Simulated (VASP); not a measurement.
A run of VASP 6.6.1 is set up as follows.

Contents of POSCAR:

```
TiPd3
1.0
    3.8929802835      0.0000000000      0.0000000000
    0.0000000000      3.8929802835      0.0000000000
    0.0000000000      0.0000000000      3.8929802835
Ti Pd
1 3
Direct
    0.0000000000      0.0000000000      0.0000000000
    0.0000000000      0.5000000000      0.5000000000
    0.5000000000      0.0000000000      0.5000000000
    0.5000000000      0.5000000000      0.0000000000
```

Contents of INCAR.step1:

```
PREC = Accurate
ENCUT = 520
ISMEAR = 0
SIGMA = 0.1
LREAL = False
LASPH = True
NELM = 100
NBANDS = 29
GGA = PE
ALGO = Normal
EDIFF = 1E-4
LWAVE = True
LCHARG = False
```

The input INCAR.step2:

```
PREC = Accurate
ENCUT = 520
EDIFF = 1E-6
ISMEAR = 0
SIGMA = 0.1
LREAL = False
LASPH = True
NELM = 100
ALGO = Normal
ISIF = 2
LWAVE = False
LCHARG = False
METAGGA = R2SCAN
LMIXTAU = True
NBANDS = 29
ISTART = 1
```

KPOINTS

```
Automatic mesh
0
Gamma
  12 12 12
```

Potentials or basis: VASP PAW PBE potentials, release 64 (Ti_sv, Pd).

Run with:

```console
$ cat potpaw_PBE.64/Ti_sv/POTCAR potpaw_PBE.64/Pd/POTCAR > POTCAR
$ cp INCAR.step1 INCAR
$ mpirun -np 1 vasp_std > vasp.out
$ cp INCAR.step2 INCAR
$ mpirun -np 1 vasp_std > vasp.out
```

Q: Predict the pressure.

A: 0.8 GPa.

Q: Estimate the band gap on the k mesh.

A: None (metal or under the smearing width).

Caveat: the PAW data sets were made with another functional, which shifts forces and pressure a little.

Time and hardware: the r2SCAN single point behind this (4 atoms in its input) took 7 min on one MPI rank of Intel Xeon Platinum 8488C (Sapphire Rapids). The host was shared with other jobs.
